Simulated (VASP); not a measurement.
# LaSe2 (P4/nmm) in VASP: settings compared

LaSe2 is run at these levels: BLYP, PBEsol, LDA; tasks: single point.

Everything below comes from runs of VASP 6.6.1. Logs are shortened: lines on timing, memory, paths and dates and some standing lists are left out, and cuts for length are marked.

## (1) The cell of the first run

The structure is tetragonal, space group P4/nmm (No. 129). Conventional cell: a = 4.225 Å, b = 4.225 Å, c = 8.695 Å, α = 90.00°, β = 90.00°, γ = 90.00°. La (site symmetry 4mm) has 9 Se at 3.09 to 3.19 Å and 4 La at 4.23 Å within 4.3 Å. Se (site symmetry 4mm) has 5 La at 3.09 to 3.12 Å and 12 Se at 3.79 to 4.23 Å within 4.3 Å. Within 3.9 Å of Se (site symmetry -4m2) lie 8 Se at 2.99 to 3.82 Å and 4 La at 3.19 Å.

## (2) Single point, BLYP

The input, INCAR:

```
AGGAC    = 1.0          
AGGAX    = 1.0          
ALDAC    = 0.0          
ALDAX    = 1.0          
ALGO     = Normal         # electronic algorithm
EDIFF    = 1E-7           # SCF threshold, eV
ENCUT    = 520            # plane-wave cutoff, eV
GGA      = B5             # functional
ISIF     = 2              # what is computed and relaxed
ISMEAR   = -1             # smearing method
LASPH    = T              # aspherical terms in the spheres
LCHARG   = F              # write CHGCAR
LREAL    = F              # projectors in reciprocal space
LWAVE    = F              # write WAVECAR
NBANDS   = 32             # bands
NELM     = 60             # most SCF steps
PREC     = Accurate       # precision mode
SIGMA    = 0.1            # smearing width, eV
```

The input, KPOINTS:

```
k-points
0
Gamma
  6 6 4
```

The input, POSCAR:

```
LaSe2
1.0
    4.2250150000      0.0000000000      0.0000000000
    0.0000000000      4.2250150000      0.0000000000
    0.0000000000      0.0000000000      8.6948720000
La Se
2 4
Direct
    0.0000000000      0.5000000000      0.7247110000
    0.5000000000      0.0000000000      0.2752890000
    0.0000000000      0.5000000000      0.3656380000
    0.5000000000      0.0000000000      0.6343620000
    0.0000000000      0.0000000000      0.0000000000
    0.5000000000      0.5000000000      0.0000000000
```

Potentials or basis: VASP PAW PBE potentials, release 64 (La, Se).

The run is started by

```
$ cat potpaw_PBE.64/La/POTCAR potpaw_PBE.64/Se/POTCAR > POTCAR
$ mpirun -np 1 vasp_std > vasp.out
```

OUTCAR:

```text
EDIFF = 1E-7
   ENCUT = 520
   GGA = B5
   ISIF = 2
   ISMEAR = -1
   LASPH = T
   LREAL = F
   NELM = 60
   PREC = Accurate

 ion  position               nearest neighbor table
   1  0.000  0.500  0.725-   4 3.09   4 3.09   4 3.09   4 3.09   3 3.12   5 3.19   6 3.19   6 3.19
                             5 3.19
   2  0.500  0.000  0.275-   3 3.09   3 3.09   3 3.09   3 3.09   4 3.12   6 3.19   6 3.19   5 3.19
                             5 3.19
   3  0.000  0.500  0.366-   2 3.09   2 3.09   2 3.09   2 3.09   1 3.12
   4  0.500  0.000  0.634-   1 3.09   1 3.09   1 3.09   1 3.09   2 3.12
   5  0.000  0.000  0.000-   1 3.19   2 3.19   1 3.19   2 3.19
   6  0.500  0.500  0.000-   1 3.19   2 3.19   2 3.19   1 3.19

  LATTYP: Found a simple tetragonal cell.
 ALAT       =     4.2250150000
 C/A-ratio  =     2.0579505635

  Lattice vectors:

 A1 = (   4.2250150000,   0.0000000000,   0.0000000000)
 A2 = (   0.0000000000,   4.2250150000,   0.0000000000)
 A3 = (   0.0000000000,   0.0000000000,   8.6948720000)

Analysis of symmetry for initial positions (statically):
=====================================================================
 Subroutine PRICEL returns:
 Original cell was already a primitive cell.

 Routine SETGRP: Setting up the symmetry group for a
 simple tetragonal supercell.

 Subroutine GETGRP returns: Found 16 space group operations
 (whereof  8 operations were pure point group operations)
 out of a pool of 16 trial point group operations.

The static configuration has the point symmetry D_2d.
 The point group associated with its full space group is D_4h.

Analysis of symmetry for dynamics (positions and initial velocities):
=====================================================================
 Subroutine PRICEL returns:
 Original cell was already a primitive cell.

 Routine SETGRP: Setting up the symmetry group for a
 simple tetragonal supercell.

 Subroutine GETGRP returns: Found 16 space group operations
 (whereof  8 operations were pure point group operations)
 out of a pool of 16 trial point group operations.

The dynamic configuration has the point symmetry D_2d.
 The point group associated with its full space group is D_4h.

 Subroutine INISYM returns: Found 16 space group operations
 (whereof  8 operations are pure point group operations),
 and found     1 'primitive' translations

----------------------------------------------------------------------------------------

                                     Primitive cell

  volume of cell :     155.2100

  direct lattice vectors                    reciprocal lattice vectors
     4.225015000  0.000000000  0.000000000     0.236685550  0.000000000  0.000000000
     0.000000000  4.225015000  0.000000000     0.000000000  0.236685550  0.000000000
     0.000000000  0.000000000  8.694872000     0.000000000  0.000000000  0.115010319

  length of vectors
     4.225015000  4.225015000  8.694872000     0.236685550  0.236685550  0.115010319

  position of ions in fractional coordinates (direct lattice)
     0.000000000  0.500000000  0.724711000
     0.500000000  0.000000000  0.275289000
     0.000000000  0.500000000  0.365638000
     0.500000000  0.000000000  0.634362000
     0.000000000  0.000000000  0.000000000
     0.500000000  0.500000000  0.000000000

  ion indices of the primitive-cell ions
   primitive index   ion index
                 1           1
                 2           2
                 3           3
                 4           4
                 5           5
                 6           6

----------------------------------------------------------------------------------------

 KPOINTS: k-points

Automatic generation of k-mesh.
 Grid dimensions read from file:
 generate k-points for:    6    6    4

 Generating k-lattice:

  Cartesian coordinates                     Fractional coordinates (reciprocal lattice)
     0.039447592  0.000000000  0.000000000     0.166666667  0.000000000  0.000000000
     0.000000000  0.039447592  0.000000000     0.000000000  0.166666667  0.000000000
     0.000000000  0.000000000  0.028752580     0.000000000  0.000000000  0.250000000

  Length of vectors
     0.039447592  0.039447592  0.028752580

  Shift w.r.t. Gamma in fractional coordinates (k-lattice)
     0.000000000  0.000000000  0.000000000

 Subroutine IBZKPT returns following result:
 ===========================================

 Found     30 irreducible k-points:

 Following reciprocal coordinates:
            Coordinates               Weight
  0.000000  0.000000  0.000000      1.000000
  0.166667  0.000000  0.000000      4.000000
  0.333333  0.000000  0.000000      4.000000
  0.500000  0.000000  0.000000      2.000000
  0.166667  0.166667  0.000000      4.000000
  0.333333  0.166667  0.000000      8.000000
[... 16 lines left out ...]
  0.333333  0.000000  0.500000      4.000000
  0.500000  0.000000  0.500000      2.000000
 [... further k-points ...]
   k-points           NKPTS =     30   k-points in BZ     NKDIM =     30   number of bands    NBANDS=     32
   number of dos      NEDOS =    301   number of ions     NIONS =      6
   total plane-waves  NPLWV =  71680
   dimension x,y,z NGX =    32 NGY =   32 NGZ =   70
   dimension x,y,z NGXF=    64 NGYF=   64 NGZF=  140
   ions per type =               2   4
   NGX,Y,Z   is equivalent  to a cutoff of  12.59, 12.59, 13.38 a.u.
   NGXF,Y,Z  is equivalent  to a cutoff of  25.18, 25.18, 26.77 a.u.
 SYSTEM =  unknown system
   PREC   = accura    normal or accurate (medium, high low for compatibility)
   ISTART =      0    job   : 0-new  1-cont  2-samecut
   ICHARG =      2    charge: 1-file 2-atom 10-const
   ISPIN  =      1    spin polarized calculation?
   LNONCOLLINEAR =      F non collinear calculations
   LSORBIT =      F    spin-orbit coupling
   LASPH  =      T    aspherical Exc in radial PAW
   ENCUT  =  520.0 eV  38.22 Ry    6.18 a.u.   7.86  7.86 16.17*2*pi/ulx,y,z
   NELM   =     60;   NELMIN=  2; NELMDL= -5     # of ELM steps
   EDIFF  = 0.1E-06   stopping-criterion for ELM
   LREAL  =      F    real-space projection
   EDIFFG = 0.1E-05   stopping-criterion for IOM
   NSW    =      0    number of steps for IOM
   IBRION =     -1    ionic relax: 0-MD 1-quasi-New 2-CG
   NFREE  =      0    steps in history (QN), initial steepest desc. (CG)
   ISIF   =      2    stress and relaxation
   ISYM   =      2    0-nonsym 1-usesym 2-fastsym
   POTIM  = 0.5000    time-step for ionic-motion
   TEBEG  =    0.0;   TEEND  =   0.0 temperature during run
   PSTRESS=    0.0 pullay stress
   NELECT =      46.0000    total number of electrons
   NUPDOWN=      -1.0000    fix difference up-down
   EMIN   =  10.00;   EMAX   =-10.00  energy-range for DOS
   EFERMI =   0.00;   METHOD = LEGACY
   ISMEAR =    -1;   SIGMA  =   0.10  broadening in eV -4-tet -1-fermi 0-gaus
   EFERMI_NEDOS =   21; number of points for ismear=-14 and -15
   IALGO  =     38    algorithm
   IMIX   =      4    mixing-type and parameters
     AMIX     =   0.40;   BMIX     =  1.00
     AMIX_MAG =   1.60;   BMIX_MAG =  1.00
  volume/ion in A,a.u.               =      25.87       174.57
  Fermi-wavevector in a.u.,A,eV,Ry     =   1.091493  2.062622 16.209390  1.191357
  Thomas-Fermi vector in A             =   2.227739
   LORBIT       =      0    0 simple, 1 ext, 2 COOP (PROOUT), +10 PAW based schemes
   GGA     = B5    functional components
   LHFCALC =     F    Hartree Fock is set to
   AEXX    =    0.0000 exact exchange contribution
   IVDW    =     0    specifies the selected vdW correction
   LEPSILON=     F    determine dielectric tensor
   LRPA    =     F    only Hartree local field effects (RPA)
 non-spin polarized calculation
  energy-cutoff  :      520.00
  volume of cell :      155.21
 maximum number of plane-waves:      4208
 NGX is ok and might be reduce to    32
   NGX = 15   NGY = 15   NGZ = 33

 number of electron      45.9999994 magnetization

 Free energy of the ion-electron system (eV)
  ---------------------------------------------------
  ext. energy  EPLUGINS =         0.00000000
  ---------------------------------------------------
  free energy    TOTEN  =       -30.32463877 eV

  energy without entropy =      -30.29405480  energy(sigma->0) =      -30.30934679

 E-fermi :   6.8139     XC(G=0):  -9.3024

 val. band max:        6.6792943834   @ k =   0.3333   0.3333   0.2500
 cond. band min:       6.9662419935   @ k =   0.0000   0.0000   0.0000
 fundamental gap:      0.2869476101
 Fermi energy:         6.8139276846

 k-point     1 :       0.0000    0.0000    0.0000
  band No.  band energies     occupation
      1     -25.9383      2.00000
      2     -25.9305      2.00000
      3     -10.0865      2.00000
      4      -9.6343      2.00000
      5      -9.5680      2.00000
      6      -9.5680      2.00000
[... 24 lines left out ...]
     31       8.6565      0.00000
     32       8.6690      0.00000

 k-point     2 :       0.1667    0.0000    0.0000
  band No.  band energies     occupation
      1     -25.9332      2.00000
      2     -25.9265      2.00000
      3     -10.0269      2.00000
      4      -9.7058      2.00000
      5      -9.6919      2.00000
      6      -9.6309      2.00000
[... 24 lines left out ...]
     31       8.6838      0.00000
     32       8.7708      0.00000

 k-point     3 :       0.3333    0.0000    0.0000
  band No.  band energies     occupation
      1     -25.9226      2.00000
      2     -25.9187      2.00000
      3      -9.9614      2.00000
      4      -9.9517      2.00000
      5      -9.8738      2.00000
      6      -9.6514      2.00000
[... 24 lines left out ...]
     31       8.7526      0.00000
     32       8.7913      0.00000

 k-point     4 :       0.5000    0.0000    0.0000
  band No.  band energies     occupation
      1     -25.9161      2.00000
      2     -25.9161      2.00000
      3     -10.0687      2.00000
      4     -10.0687      2.00000
      5      -9.7325      2.00000
      6      -9.7325      2.00000
[... 24 lines left out ...]
     31       8.7881      0.00000
     32       8.7885      0.00000

 k-point     5 :       0.1667    0.1667    0.0000
  band No.  band energies     occupation
      1     -25.9283      2.00000
      2     -25.9224      2.00000
      3      -9.9723      2.00000
      4      -9.7256      2.00000
      5      -9.7090      2.00000
      6      -9.6531      2.00000
[... 584 lines left out ...]
     31       8.7049      0.00000
     32       8.7248      0.00000

 k-point    22 :       0.1667    0.0000    0.5000
  band No.  band energies     occupation
      1     -25.9318      2.00000
      2     -25.9279      2.00000
      3      -9.9199      2.00000
      4      -9.8463      2.00000
      5      -9.6713      2.00000
      6      -9.6445      2.00000
[... 24 lines left out ...]
     31       8.7158      0.00000
     32       8.7451      0.00000

 k-point    23 :       0.3333    0.0000    0.5000
  band No.  band energies     occupation
      1     -25.9218      2.00000
      2     -25.9195      2.00000
      3     -10.0166      2.00000
      4     -10.0009      2.00000
      5      -9.7251      2.00000
      6      -9.6868      2.00000
[... 24 lines left out ...]
     31       8.7569      0.00000
     32       8.7673      0.00000

 k-point    24 :       0.5000    0.0000    0.5000
  band No.  band energies     occupation
      1     -25.9161      2.00000
      2     -25.9161      2.00000
      3     -10.1067      2.00000
      4     -10.1067      2.00000
      5      -9.6832      2.00000
      6      -9.6832      2.00000
[... 24 lines left out ...]
     31       8.7714      0.00000
     32       8.7840      0.00000

 [... further k-points ...]
[... 5 lines left out ...]
  --------------------------------------------------------------------------------------
  -------------------------------------------------------------------------------------
  Total        4.9092206      4.9092206      4.2900192      0.0000000      0.0000000      0.0000000
  in kB       50.6761278     50.6761278     44.2843341      0.0000000      0.0000000      0.0000000
  external PRESSURE =      48.5455299 kB  Pullay stress =       0.0000000 kB

 VOLUME and BASIS-vectors are now :
 -----------------------------------------------------------------------------
  energy-cutoff  :      520.00
  volume of cell :      155.21
      direct lattice vectors                 reciprocal lattice vectors
     4.225015000  0.000000000  0.000000000     0.236685550  0.000000000  0.000000000
     0.000000000  4.225015000  0.000000000     0.000000000  0.236685550  0.000000000
     0.000000000  0.000000000  8.694872000     0.000000000  0.000000000  0.115010319

 POSITION                                       TOTAL-FORCE (eV/Angst)
 -----------------------------------------------------------------------------------
      0.00000      2.11251      6.30127        -0.000000      0.000000     -0.047932
      2.11251      0.00000      2.39360         0.000000      0.000000      0.047932
      0.00000      2.11251      3.17918        -0.000000      0.000000      0.036093
      2.11251      0.00000      5.51570         0.000000      0.000000     -0.036093
      0.00000      0.00000      0.00000        -0.000000      0.000000      0.000000
      2.11251      2.11251      0.00000        -0.000000     -0.000000      0.000000
 -----------------------------------------------------------------------------------
    total drift:                                0.000000     -0.000000      0.000000

  FREE ENERGIE OF THE ION-ELECTRON SYSTEM (eV)
  ---------------------------------------------------
  free  energy   TOTEN  =       -30.3246387712 eV

  energy  without entropy=      -30.2940547996  energy(sigma->0) =      -30.30934679
```

Wall time 3.1 min (1 thread of Intel Xeon 6975P-C (Granite Rapids), shared host); peak memory 0.32 GiB.

Results:

```yaml
Free_energy: -30.3246 eV
Pressure: 4.9 GPa
Largest_force: 0.048 eV/Å
Band_gap_on_the_k_mesh: zero (bands 23 and 24 overlap by 3.39 eV)
```

Forces on the atoms (eV/Å):
```
La   0.000  0.000 -0.048
La   0.000  0.000  0.048
Se   0.000  0.000  0.036
Se   0.000  0.000 -0.036
Se   0.000  0.000  0.000
Se   0.000  0.000  0.000
```

Levels at points of the mesh, in eV from the Fermi level:
```csv
k point,band 21,band 22,band 23,band 24,band 25,band 26
"(0.00, 0.00, 0.00)",-1.33,-0.56,0.15,0.81,0.81,1.47
"(0.50, 0.00, 0.00)",-2.26,-2.26,-1.78,-1.78,1.70,1.70
"(0.50, 0.50, 0.00)",-1.71,-1.71,1.60,1.60,1.67,1.67
"(0.00, 0.00, 0.50)",-1.28,-1.28,0.61,0.82,0.82,0.99
"(0.50, 0.00, 0.50)",-2.14,-2.14,-1.26,-1.26,1.69,1.69
"(0.50, 0.50, 0.50)",-1.70,-1.70,1.60,1.60,1.71,1.71
```

Caveat: the cell stands under pressure; the PAW data sets were made with another functional, which shifts forces and pressure a little; spin-orbit coupling is left out, which moves the levels of the heavy elements.

## (3) Single point, PBEsol

The input, INCAR:

```
SYSTEM = LaSe2
PREC     = Accurate       ! precision mode
ENCUT    = 520            ! plane-wave cutoff, eV
EDIFF    = 1E-6           ! SCF threshold, eV
ISMEAR   = -1             ! smearing method
SIGMA    = 0.1            ! smearing width, eV
LREAL    = .FALSE.        ! projectors in reciprocal space
LASPH    = .TRUE.         ! aspherical terms in the spheres
NELM     = 60             ! most SCF steps
ALGO     = Normal         ! electronic algorithm
ISIF     = 2              ! what is computed and relaxed
LWAVE    = .FALSE.        ! write WAVECAR
LCHARG   = .FALSE.        ! write CHGCAR
GGA      = PS             ! functional
NBANDS   = 32             ! bands
```

The input, KPOINTS:

```
Automatic mesh
0
G
  6 6 4
  0 0 0
```

POSCAR is that of step 2.

Potentials or basis: VASP PAW PBE potentials, release 64 (La, Se).

The run is started by

```
$ cat potpaw_PBE.64/La/POTCAR potpaw_PBE.64/Se/POTCAR > POTCAR
$ mpirun -np 1 vasp_std > vasp.out
```

Wall time 1.9 min (1 thread of Intel Xeon 6975P-C (Granite Rapids), shared host); peak memory 0.33 GiB.

It converged, with:

```yaml
Free_energy: -36.6853 eV
Pressure: -3.0 GPa
Largest_force: 0.042 eV/Å
Band_gap_on_the_k_mesh: zero (bands 23 and 24 overlap by 3.57 eV)
```

Forces on the atoms (eV/Å):
```
La   0.000  0.000  0.014
La   0.000  0.000 -0.014
Se   0.000  0.000 -0.042
Se   0.000  0.000  0.042
Se   0.000  0.000  0.000
Se   0.000  0.000  0.000
```

Levels at points of the mesh, in eV from the Fermi level:
| k point | band 20 | band 21 | band 22 | band 23 | band 24 | band 25 | band 26 | band 27 |
| --- | --- | --- | --- | --- | --- | --- | --- | --- |
| (0.00, 0.00, 0.00) | -1.28 | -1.28 | -0.52 | -0.05 | 0.86 | 0.86 | 1.57 | 1.75 |
| (0.50, 0.00, 0.00) | -2.34 | -2.31 | -2.31 | -1.79 | -1.79 | 1.93 | 1.93 | 2.06 |
| (0.50, 0.50, 0.00) | -2.50 | -1.70 | -1.70 | 1.79 | 1.79 | 1.87 | 1.87 | 2.17 |
| (0.00, 0.00, 0.50) | -1.73 | -1.22 | -1.22 | 0.44 | 0.88 | 0.88 | 0.98 | 1.98 |
| (0.50, 0.00, 0.50) | -2.39 | -2.15 | -2.15 | -1.23 | -1.23 | 1.94 | 1.94 | 2.10 |
| (0.50, 0.50, 0.50) | -2.04 | -1.70 | -1.70 | 1.79 | 1.79 | 1.97 | 1.97 | 2.04 |

Caveat: the cell stands under tension; the PAW data sets were made with another functional, which shifts forces and pressure a little; spin-orbit coupling is left out, which moves the levels of the heavy elements.

(Part 1 of 2 ends here.)

The gap in the log of VASP goes by the Fermi energy; the results here count the filled bands.